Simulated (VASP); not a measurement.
# CaZn (I4/mmm) in VASP: a series of runs, part 2 of 2

VASP 6.6.1. The steps go on from the part before.

## Step 3: Single point, PBEsol

INCAR reads:

```
PREC = Accurate
ENCUT = 520
EDIFF = 1E-6
ISMEAR = 0
SIGMA = 0.15
LREAL = F
LASPH = T
NELM = 60
ALGO = Fast
ISIF = 2
LWAVE = F
LCHARG = F
GGA = PS
NBANDS = 18
```

KPOINTS reads:

```
Automatic mesh
0
Gamma
  14 14 14
```

POSCAR reads:

```
CaZn
1.0
    0.0000000000      3.5656610062      2.3176796541
    3.5656610062      0.0000000000      2.3176796541
    3.5656610062      3.5656610062      0.0000000000
Ca Zn
1 1
Direct
    0.0000000000      0.0000000000      0.0000000000
    0.5000000000      0.5000000000      0.5000000000
```

Potentials or basis: VASP PAW PBE potentials, release 64 (Ca_sv, Zn).

Launch:

```
$ cat potpaw_PBE.64/Ca_sv/POTCAR potpaw_PBE.64/Zn/POTCAR > POTCAR
$ mpirun -np 1 vasp_std > vasp.out
```

OUTCAR:

```text
PREC = Accurate
   ENCUT = 520
   EDIFF = 1E-6
   ISMEAR = 0
   LREAL = F
   LASPH = T
   NELM = 60
   ISIF = 2
   GGA = PS

 ion  position               nearest neighbor table
   1  0.000  0.000  0.000-   2 2.32   2 2.32
   2  0.500  0.500  0.500-   1 2.32   1 2.32

  LATTYP: Found a body centered tetragonal cell.
 ALAT       =     5.0426061538
 C/A-ratio  =     0.9192388156

  Lattice vectors:

 A1 = (   0.0000000000,  -3.5656610062,  -2.3176796541)
 A2 = (   0.0000000000,   3.5656610062,  -2.3176796541)
 A3 = (   3.5656610062,   0.0000000000,   2.3176796541)

Analysis of symmetry for initial positions (statically):
=====================================================================
 Subroutine PRICEL returns:
 Original cell was already a primitive cell.

 Routine SETGRP: Setting up the symmetry group for a
 body centered tetragonal supercell.

 Subroutine GETGRP returns: Found 16 space group operations
 (whereof 16 operations were pure point group operations)
 out of a pool of 16 trial point group operations.

The static configuration has the point symmetry D_4h.

Analysis of symmetry for dynamics (positions and initial velocities):
=====================================================================
 Subroutine PRICEL returns:
 Original cell was already a primitive cell.

 Routine SETGRP: Setting up the symmetry group for a
 body centered tetragonal supercell.

 Subroutine GETGRP returns: Found 16 space group operations
 (whereof 16 operations were pure point group operations)
 out of a pool of 16 trial point group operations.

The dynamic configuration has the point symmetry D_4h.

 Subroutine INISYM returns: Found 16 space group operations
 (whereof 16 operations are pure point group operations),
 and found     1 'primitive' translations
[... 102 lines left out ...]
   ISYM   =      2    0-nonsym 1-usesym 2-fastsym
   POTIM  = 0.5000    time-step for ionic-motion
   TEBEG  =    0.0;   TEEND  =   0.0 temperature during run
   PSTRESS=    0.0 pullay stress
   NELECT =      22.0000    total number of electrons
   NUPDOWN=      -1.0000    fix difference up-down
   EMIN   =  10.00;   EMAX   =-10.00  energy-range for DOS
   EFERMI =   0.00;   METHOD = LEGACY
   ISMEAR =     0;   SIGMA  =   0.15  broadening in eV -4-tet -1-fermi 0-gaus
   EFERMI_NEDOS =   21; number of points for ismear=-14 and -15
   IALGO  =     68    algorithm
   IMIX   =      4    mixing-type and parameters
     AMIX     =   0.40;   BMIX     =  1.00
     AMIX_MAG =   1.60;   BMIX_MAG =  1.00
  volume/ion in A,a.u.               =      29.47       198.85
  Fermi-wavevector in a.u.,A,eV,Ry     =   1.178767  2.227546 18.905174  1.389491
  Thomas-Fermi vector in A             =   2.315090
   LORBIT       =      0    0 simple, 1 ext, 2 COOP (PROOUT), +10 PAW based schemes
   GGA     = PS    functional components
   LHFCALC =     F    Hartree Fock is set to
   AEXX    =    0.0000 exact exchange contribution
   IVDW    =     0    specifies the selected vdW correction
   LEPSILON=     F    determine dielectric tensor
   LRPA    =     F    only Hartree local field effects (RPA)
 non-spin polarized calculation
 RMM-DIIS sequential band-by-band and
 Gauss-broadening in eV      SIGMA  =   0.15
  energy-cutoff  :      520.00
  volume of cell :       58.93
 maximum number of plane-waves:      1609
   NGX = 15   NGY = 15   NGZ = 19

 number of electron      21.9999996 magnetization

 Free energy of the ion-electron system (eV)
  ---------------------------------------------------
  ext. energy  EPLUGINS =         0.00000000
  ---------------------------------------------------
  free energy    TOTEN  =        -1.57842192 eV

  energy without entropy =       -1.56166452  energy(sigma->0) =       -1.57004322

 E-fermi :   1.4403     XC(G=0):  -8.6555

 val. band max:        1.4359312948   @ k =  -0.4286   0.0000   0.1429
 cond. band min:       1.4434289887   @ k =  -0.4286   0.4286   0.0000
 fundamental gap:      0.0074976938
 Fermi energy:         1.4402855112

 k-point     1 :       0.0000    0.0000    0.0000
  band No.  band energies     occupation
      1     -39.8388      2.00000
      2     -21.2931      2.00000
      3     -20.8268      2.00000
      4     -20.8268      2.00000
      5      -6.9405      2.00000
      6      -6.6674      2.00000
[... 481 lines left out ...]
      5      -6.5631      2.00000
      6      -6.5588      2.00000
[... 10 lines left out ...]
     17       7.8275      0.00000
     18       7.9595      0.00000

 [... further k-points ...]
[... 5 lines left out ...]
  --------------------------------------------------------------------------------------
  -------------------------------------------------------------------------------------
  Total       -2.7566934     -2.7566934     14.3190255      0.0000000     -0.0000000      0.0000000
  in kB      -74.9437712    -74.9437712    389.2786071      0.0000000     -0.0000000      0.0000000
  external PRESSURE =      79.7970216 kB  Pullay stress =       0.0000000 kB

 VOLUME and BASIS-vectors are now :
 -----------------------------------------------------------------------------
  energy-cutoff  :      520.00
  volume of cell :       58.93
      direct lattice vectors                 reciprocal lattice vectors
     0.000000000  3.565661006  2.317679654    -0.140226454  0.140226454  0.215733007
     3.565661006  0.000000000  2.317679654     0.140226454 -0.140226454  0.215733007
     3.565661006  3.565661006  0.000000000     0.140226454  0.140226454 -0.215733007

 POSITION                                       TOTAL-FORCE (eV/Angst)
 -----------------------------------------------------------------------------------
      0.00000      0.00000      0.00000        -0.000000     -0.000000      0.000000
      3.56566      3.56566      2.31768         0.000000      0.000000     -0.000000
 -----------------------------------------------------------------------------------
    total drift:                                0.000000     -0.000000      0.000000

  FREE ENERGIE OF THE ION-ELECTRON SYSTEM (eV)
  ---------------------------------------------------
  free  energy   TOTEN  =        -1.5784219220 eV

  energy  without entropy=       -1.5616645227  energy(sigma->0) =       -1.57004322
```

OSZICAR:

```text
N       E                     dE             d eps       ncg     rms          rms(c)
DAV:   1     0.146356441043E+03    0.14636E+03   -0.10961E+04  8784   0.135E+03
DAV:   2     0.439708867912E+01   -0.14196E+03   -0.13922E+03  9316   0.305E+02
DAV:   3    -0.154361512482E+01   -0.59407E+01   -0.58888E+01 11272   0.701E+01
DAV:   4    -0.176823927087E+01   -0.22462E+00   -0.22395E+00 12410   0.945E+00
DAV:   5    -0.177082115317E+01   -0.25819E-02   -0.25814E-02 10416   0.102E+00    0.360E+00
RMM:   6    -0.159742954576E+01    0.17339E+00   -0.86282E-01 10560   0.859E+00    0.204E+00
RMM:   7    -0.158164147211E+01    0.15788E-01   -0.62377E-02 11638   0.274E+00    0.112E+00
RMM:   8    -0.157836963148E+01    0.32718E-02   -0.21063E-02 12111   0.128E+00    0.107E-01
RMM:   9    -0.157827306409E+01    0.96567E-04   -0.28921E-03 12212   0.458E-01    0.342E-02
RMM:  10    -0.157836723921E+01   -0.94175E-04   -0.10059E-03 13173   0.207E-01    0.198E-02
RMM:  11    -0.157840105199E+01   -0.33813E-04   -0.28674E-04 13807   0.112E-01    0.741E-03
RMM:  12    -0.157841190948E+01   -0.10857E-04   -0.10859E-04 14479   0.570E-02    0.902E-03
RMM:  13    -0.157841728495E+01   -0.53755E-05   -0.41033E-05 13037   0.300E-02    0.162E-03
RMM:  14    -0.157841976478E+01   -0.24798E-05   -0.18800E-05 11875   0.169E-02    0.771E-04
RMM:  15    -0.157842100736E+01   -0.12426E-05   -0.10981E-05 10855   0.122E-02    0.119E-03
RMM:  16    -0.157842192202E+01   -0.91466E-06   -0.66211E-06  9692   0.858E-03
   1 F= -.15784219E+01 E0= -.15700432E+01  d E =-.167574E-01
```

stdout:

```text
POSCAR found type information on POSCAR CaZn
 POSCAR found :  2 types and       2 ions
 scaLAPACK will be used
 -----------------------------------------------------------------------------
|                                                                             |
|                                                                             |
|     You enforced a specific xc type in the INCAR file but a different       |
|     I HOPE YOU KNOW WHAT YOU ARE DOING!                                     |
|                                                                             |
 -----------------------------------------------------------------------------

 LDA part: xc-table for (Slater+PW92), standard interpolation
 POSCAR, INCAR and KPOINTS ok, starting setup
 FFT: planning ... GRIDC
 FFT: planning ... GRID_SOFT
 FFT: planning ... GRID
 WAVECAR not read
 entering main loop
WARNING in EDDRMM: call to ZHEGV failed, returncode =   8  4     14
WARNING in EDDRMM: call to ZHEGV failed, returncode =   8  4     10
WARNING in EDDRMM: call to ZHEGV failed, returncode =   6  3     10
WARNING in EDDRMM: call to ZHEGV failed, returncode =   8  4     18
```

It took 3.1 min on 1 thread of Intel Xeon Platinum 8559C (Emerald Rapids), shared host; peak memory 0.4 GiB.

What came out:

- Free energy: -1.5784 eV
- Pressure: 8.0 GPa
- Band gap on the k mesh: zero (bands 11 and 12 overlap by 2.75 eV)

Levels at points of the mesh, in eV from the Fermi level:
| k point | band 8 | band 9 | band 10 | band 11 | band 12 | band 13 | band 14 | band 15 |
| --- | --- | --- | --- | --- | --- | --- | --- | --- |
| (0.00, 0.00, 0.00) | -7.66 | -7.58 | -5.83 | 2.02 | 2.40 | 2.52 | 2.52 | 3.83 |
| (0.50, 0.00, 0.00) | -7.61 | -7.60 | -3.17 | -1.68 | 0.20 | 0.93 | 3.44 | 4.07 |
| (0.50, 0.50, 0.00) | -7.64 | -7.58 | -3.42 | 0.61 | 0.61 | 0.91 | 1.94 | 3.82 |
| (0.50, 0.00, 0.50) | -7.63 | -7.59 | -4.27 | -1.35 | 1.95 | 2.55 | 3.73 | 3.98 |

Caveat: the stress differs along the axes, from -7 to 39 GPa; the PAW data sets were made with another functional, which shifts forces and pressure a little.

## Step 4: Single point, PBEsol

INCAR reads:

```
ALGO = Fast
EDIFF = 1E-6
ENCUT = 520
GGA = PS
ISIF = 2
ISMEAR = 0
LASPH = T
LCHARG = F
LREAL = F
LWAVE = F
NBANDS = 18
NELM = 100
PREC = Accurate
SIGMA = 0.15
```

KPOINTS reads:

```
k-points
0
Gamma
  14 14 14
```

POSCAR reads:

```
CaZn
1.0
    0.0000000000      2.6982410851      4.0473616277
    2.6982410851      0.0000000000      4.0473616277
    2.6982410851      2.6982410851      0.0000000000
Ca Zn
1 1
Direct
    0.0000000000      0.0000000000      0.0000000000
    0.5000000000      0.5000000000      0.5000000000
```

Launch:

```
$ cat potpaw_PBE.64/Ca_sv/POTCAR potpaw_PBE.64/Zn/POTCAR > POTCAR
$ mpirun -np 1 vasp_std > vasp.out
```

It took 2.8 min on 1 thread of Intel Xeon Platinum 8559C (Emerald Rapids), shared host; peak memory 0.39 GiB.

Results (log left out):

```
Free energy            : -2.6343 eV
Pressure               : 6.3 GPa
Band gap on the k mesh : zero (bands 11 and 12 overlap by 2.36 eV)
```

Stress tensor (GPa, compression positive):
```
12.80  0.00  0.00
 0.00 12.80  0.00
 0.00  0.00 -6.75
```

Levels at points of the mesh, in eV from the Fermi level:
```csv
k point,band 9,band 10,band 11,band 12,band 13,band 14
"(0.00, 0.00, 0.00)",-7.48,-6.02,1.52,1.62,2.97,3.45
"(0.50, 0.00, 0.00)",-7.43,-3.54,-2.02,0.16,1.25,3.61
"(0.50, 0.50, 0.00)",-7.47,-5.03,-1.65,1.32,4.07,4.12
"(0.50, 0.00, 0.50)",-7.47,-3.55,-0.08,1.05,1.43,2.62
```

Caveat: the stress differs along the axes, from -7 to 13 GPa; the PAW data sets were made with another functional, which shifts forces and pressure a little.

## Step 5: Summary

| cell | gap on the mesh (eV) | pressure (GPa) |
| --- | --- | --- |
| a = 4.448, b = 4.448, c = 4.232 Å, angles 61.6, 61.6, 56.8°, 2 atoms | none | -1.1 |
| a = 4.253, b = 4.253, c = 5.043 Å, angles 53.6, 53.6, 72.7°, 2 atoms | none | 8.0 |
| a = 4.864, b = 4.864, c = 3.816 Å, angles 66.9, 66.9, 46.2°, 2 atoms | none | 6.3 |

Alike in all rows: task single point; level PBEsol; potentials or basis VASP PAW PBE potentials, release 64 (Ca_sv, Zn); no spin polarisation; k mesh 14 × 14 × 14; cutoff (eV) 520; smearing gaussian 0.15 eV.

Caveats: the PAW data sets were made with another functional, which shifts forces and pressure a little; the stress differs along the axes, from -5 to 1 GPa (at least some runs); the stress differs along the axes, from -7 to 39 GPa (at least some runs); the stress differs along the axes, from -7 to 13 GPa (at least some runs).

Absolute energies hang on the potentials; compare differences alone.
